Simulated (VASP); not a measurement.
# MoPt3 (Pm-3m) in VASP: vibrations by perturbation theory with PBEsol

Aim: the vibrations by perturbation theory of MoPt3 with PBEsol.

Everything below comes from runs of VASP 6.6.1. Logs are shortened: lines on timing, memory, paths and dates and some standing lists are left out, and cuts for length are marked.

## Step 1: The cell of the first run

Symmetry: Pm-3m, No. 221, cubic system. Conventional cell: a = 3.980 Å, b = 3.980 Å, c = 3.980 Å, α = 90.00°, β = 90.00°, γ = 90.00°. Within 3.7 Å of Mo (site symmetry m-3m) lie 12 Pt at 2.81 Å. Pt (site symmetry 4/mmm) has 4 Mo at 2.81 Å and 8 Pt at 2.81 Å within 3.7 Å.

## Step 2: Vibrations by perturbation theory, PBEsol

Contents of INCAR:

```
PREC = Accurate
ENCUT = 520
EDIFF = 1E-8
ISMEAR = 0
SIGMA = 0.1
LREAL = F
LASPH = T
NELM = 60
ALGO = Normal
ISIF = 2
LWAVE = F
LCHARG = T
GGA = PS
NBANDS = 30
IBRION = 8
NSW = 1
```

Contents of KPOINTS:

```
regular mesh
0
Gamma
  7 7 7
```

Contents of POSCAR:

```
MoPt3
1.0
    3.9795200000      0.0000000000      0.0000000000
    0.0000000000      3.9795200000      0.0000000000
    0.0000000000      0.0000000000      3.9795200000
Mo Pt
1 3
Direct
    0.0000000000      0.0000000000      0.0000000000
    0.5000000000      0.5000000000      0.0000000000
    0.5000000000      0.0000000000      0.5000000000
    0.0000000000      0.5000000000      0.5000000000
```

Potentials or basis: VASP PAW PBE potentials, release 64 (Mo_sv, Pt).

Launch:

```bash
$ cat potpaw_PBE.64/Mo_sv/POTCAR potpaw_PBE.64/Pt/POTCAR > POTCAR
$ mpirun -np 1 vasp_std > vasp.out
```

OUTCAR:

```text
PREC = Accurate
   ENCUT = 520
   EDIFF = 1E-8
   ISMEAR = 0
   LREAL = F
   LASPH = T
   NELM = 60
   ISIF = 2
   GGA = PS
   IBRION = 8
   NSW = 1

 ion  position               nearest neighbor table
   1  0.000  0.000  0.000-   2 2.81   3 2.81   4 2.81   3 2.81   4 2.81   2 2.81   4 2.81   4 2.81
                             2 2.81   3 2.81   3 2.81   2 2.81
   2  0.500  0.500  0.000-   1 2.81   3 2.81   4 2.81   3 2.81   4 2.81   1 2.81   3 2.81   3 2.81
                             1 2.81   4 2.81   4 2.81   1 2.81
   3  0.500  0.000  0.500-   1 2.81   2 2.81   4 2.81   1 2.81   2 2.81   2 2.81   4 2.81   2 2.81
                             1 2.81   4 2.81   1 2.81   4 2.81
   4  0.000  0.500  0.500-   1 2.81   2 2.81   3 2.81   1 2.81   2 2.81   1 2.81   3 2.81   1 2.81
                             2 2.81   3 2.81   2 2.81   3 2.81

  LATTYP: Found a simple cubic cell.
 ALAT       =     3.9795200000

  Lattice vectors:

 A1 = (   3.9795200000,   0.0000000000,   0.0000000000)
 A2 = (   0.0000000000,   3.9795200000,   0.0000000000)
 A3 = (   0.0000000000,   0.0000000000,   3.9795200000)

Analysis of symmetry for initial positions (statically):
=====================================================================
 Subroutine PRICEL returns:
 Original cell was already a primitive cell.

 Routine SETGRP: Setting up the symmetry group for a
 simple cubic supercell.

 Subroutine GETGRP returns: Found 48 space group operations
 (whereof 48 operations were pure point group operations)
 out of a pool of 48 trial point group operations.

The static configuration has the point symmetry O_h .

Analysis of symmetry for dynamics (positions and initial velocities):
=====================================================================
 Subroutine PRICEL returns:
 Original cell was already a primitive cell.

 Routine SETGRP: Setting up the symmetry group for a
 simple cubic supercell.

 Subroutine GETGRP returns: Found 48 space group operations
 (whereof 48 operations were pure point group operations)
 out of a pool of 48 trial point group operations.

The dynamic configuration has the point symmetry O_h .

 Subroutine INISYM returns: Found 48 space group operations
 (whereof 48 operations are pure point group operations),
 and found     1 'primitive' translations

----------------------------------------------------------------------------------------

                                     Primitive cell

  volume of cell :      63.0220

  direct lattice vectors                    reciprocal lattice vectors
     3.979520000  0.000000000  0.000000000     0.251286587  0.000000000  0.000000000
     0.000000000  3.979520000  0.000000000     0.000000000  0.251286587  0.000000000
     0.000000000  0.000000000  3.979520000     0.000000000  0.000000000  0.251286587

  length of vectors
     3.979520000  3.979520000  3.979520000     0.251286587  0.251286587  0.251286587

  position of ions in fractional coordinates (direct lattice)
     0.000000000  0.000000000  0.000000000
     0.500000000  0.500000000  0.000000000
     0.500000000  0.000000000  0.500000000
     0.000000000  0.500000000  0.500000000

  ion indices of the primitive-cell ions
   primitive index   ion index
                 1           1
[... 122 lines left out ...]

 val. band max:       11.3186957818   @ k =   0.2857   0.1429   0.1429
 cond. band min:      11.3449942487   @ k =   0.2857   0.1429   0.0000
 fundamental gap:      0.0262984669
 Fermi energy:        11.3197466238

 k-point     1 :       0.0000    0.0000    0.0000
  band No.  band energies     occupation
      1     -50.2185      2.00000
      2     -24.2974      2.00000
      3     -24.2974      2.00000
      4     -24.2974      2.00000
      5       1.4694      2.00000
      6       4.3231      2.00000
[... 649 lines left out ...]
     29      17.2166      0.00000
     30      17.2166      0.00000

------------------------ aborting loop because EDIFF is reached ----------------------------------------

  FORCE on cell =-STRESS in cart. coord.  units (eV):
  Direction    XX          YY          ZZ          XY          YZ          ZX
  --------------------------------------------------------------------------------------
  -------------------------------------------------------------------------------------
  Total       -5.0469775     -5.0469775     -5.0469775      0.0000000     -0.0000000      0.0000000
  in kB     -128.3068586   -128.3068586   -128.3068586      0.0000000     -0.0000000      0.0000000
  external PRESSURE =    -128.3068586 kB  Pullay stress =       0.0000000 kB

 VOLUME and BASIS-vectors are now :
 -----------------------------------------------------------------------------
  energy-cutoff  :      520.00
  volume of cell :       63.02
      direct lattice vectors                 reciprocal lattice vectors
     3.979520000  0.000000000  0.000000000     0.251286587  0.000000000  0.000000000
     0.000000000  3.979520000  0.000000000     0.000000000  0.251286587  0.000000000
     0.000000000  0.000000000  3.979520000     0.000000000  0.000000000  0.251286587

 POSITION                                       TOTAL-FORCE (eV/Angst)
 -----------------------------------------------------------------------------------
      0.00000      0.00000      0.00000         0.000000      0.000000      0.000000
      1.98976      1.98976      0.00000         0.000000      0.000000      0.000000
      1.98976      0.00000      1.98976         0.000000      0.000000      0.000000
      0.00000      1.98976      1.98976         0.000000      0.000000      0.000000
 -----------------------------------------------------------------------------------
    total drift:                                0.000000      0.000000     -0.000000

  FREE ENERGIE OF THE ION-ELECTRON SYSTEM (eV)
  ---------------------------------------------------
  free  energy   TOTEN  =       -33.0798303122 eV

  energy  without entropy=      -33.0450381228  energy(sigma->0) =      -33.06243422

[... ionic steps 2 to 3 ...]

--------------------------------------- Ionic step        4  -------------------------------------------

------------------------ aborting loop because EDIFF is reached ----------------------------------------
[... 7 lines left out ...]
[... ionic steps 8 to 8 ...]

--------------------------------------- Ionic step        9  -------------------------------------------

 Free energy of the ion-electron system (eV)
  ---------------------------------------------------
  ---------------------------------------------------
  free energy    TOTEN  =        -0.25431292 eV

  energy without entropy =       -0.25431293

------------------------ aborting loop because EDIFF is reached ----------------------------------------

 INTERNAL STRAIN TENSOR  FOR ION    2  DIRECTION 3   (eV/Angst):
 -----------------------------------------------------------------------------
    -0.07389  0.00000  0.00000
     0.00000 -0.07389 -0.00000
     0.00000 -0.00000  0.14927

 INTERNAL STRAIN TENSOR FOR ION    4 for displacements in x,y,z  (eV/Angst):
          X           Y           Z          XY          YZ          ZX
  --------------------------------------------------------------------------------
  x     0.00000     0.00000     0.00000     0.00000     0.00000     0.00000
  y     0.00000     0.00000     0.00000     0.00000     0.00000     0.00000
  z     0.00000     0.00000     0.00000     0.00000     0.00000     0.00000

 SECOND DERIVATIVES (NOT SYMMETRIZED)
 ------------------------------------
               1X          1Y          1Z          2X          2Y          2Z          3X          3Y          3Z          4X          4Y          4Z
  1X    -5.344813    0.000000   -0.000000    2.057151   -0.000000    0.000000    2.057151   -0.000000    0.000000    1.230511    0.000000    0.000000
  1Y    -0.000000   -5.344813   -0.000000    0.000000    2.057151   -0.000000    0.000000    1.230511    0.000000   -0.000000    2.057151    0.000000
  1Z    -0.000000   -0.000000   -5.344813    0.000000    0.000000    1.230511   -0.000000   -0.000000    2.057151   -0.000000    0.000000    2.057151
  2X     2.049041    0.000000    0.000000   -6.124832    0.000000    0.000000   -0.069751    0.000000    0.000000    4.145543    0.000000    0.000000
  2Y     0.000000    2.049041    0.000000    0.000000   -6.124832    0.000000    0.000000    4.145543    0.000000    0.000000   -0.069751    0.000000
  2Z    -0.000000    0.000000    1.220359   -0.000000    0.000000   -9.512922    0.000000    0.000000    4.146282   -0.000000   -0.000000    4.146282
  3X     2.049041    0.000000    0.000000   -0.069751    0.000000    0.000000   -6.124832    0.000000    0.000000    4.145543    0.000000    0.000000
  3Y    -0.000000    1.220359   -0.000000   -0.000000    4.146282   -0.000000    0.000000   -9.512922    0.000000    0.000000    4.146282    0.000000
  3Z     0.000000    0.000000    2.049041    0.000000    0.000000    4.145543    0.000000    0.000000   -6.124832    0.000000    0.000000   -0.069751
  4X     1.220359   -0.000000   -0.000000    4.146282   -0.000000   -0.000000    4.146282    0.000000   -0.000000   -9.512922    0.000000    0.000000
  4Y     0.000000    2.049041    0.000000    0.000000   -0.069751    0.000000    0.000000    4.145543    0.000000    0.000000   -6.124832    0.000000
  4Z     0.000000    0.000000    2.049041    0.000000    0.000000    4.145543    0.000000    0.000000   -0.069751    0.000000    0.000000   -6.124832

 Eigenvectors and eigenvalues of the dynamical matrix
 ----------------------------------------------------

   1 f  =    4.263939 THz    26.791117 2PiTHz  142.229685 cm-1    17.634225 meV
             X         Y         Z           dx          dy          dz
      0.000000  0.000000  0.000000     0.009112   -0.449706   -0.020164
      1.989760  1.989760  0.000000    -0.009348    0.461346   -0.027262
      1.989760  0.000000  1.989760    -0.009348   -0.608004    0.020686
      0.000000  1.989760  1.989760     0.012319    0.461346    0.020686
[... 71 lines left out ...]
  12 f/i=    0.003427 THz     0.021534 2PiTHz    0.114320 cm-1     0.014174 meV
             X         Y         Z           dx          dy          dz
      0.000000  0.000000  0.000000     0.254700    0.139860   -0.236242
      1.989760  1.989760  0.000000     0.364079    0.199921   -0.337741
      1.989760  0.000000  1.989760     0.364079    0.199950   -0.337693
      0.000000  1.989760  1.989760     0.364130    0.199921   -0.337693

--------------------------------------------------------------------------------------------------------

 ELASTIC MODULI CONTR FROM IONIC RELAXATION (kBar)
 Direction    XX          YY          ZZ          XY          YZ          ZX
 --------------------------------------------------------------------------------
 XX           0.0000      0.0000      0.0000      0.0000      0.0000      0.0000
 YY           0.0000      0.0000      0.0000      0.0000      0.0000      0.0000
 ZZ           0.0000      0.0000      0.0000      0.0000      0.0000      0.0000
 XY           0.0000      0.0000      0.0000      0.0000      0.0000      0.0000
 YZ           0.0000      0.0000      0.0000      0.0000      0.0000      0.0000
 ZX           0.0000      0.0000      0.0000      0.0000      0.0000      0.0000
 --------------------------------------------------------------------------------
```

It took 15 min on 1 thread of AMD EPYC, shared host; peak memory 0.34 GiB.

Results:

```
Highest phonon frequency at Γ : 142 cm⁻¹
```

Phonon frequencies in cm⁻¹ (negative: imaginary):
| q point | frequencies |
| --- | --- |
| (0.000, 0.000, 0.000) | 0 0 0 92 92 92 130 130 130 142 142 142 |

Caveat: the cell stands under pressure or tension, which shifts response properties; the PAW data sets were made with another functional, which shifts forces and pressure a little; spin-orbit coupling is left out, which moves the levels of the heavy elements.
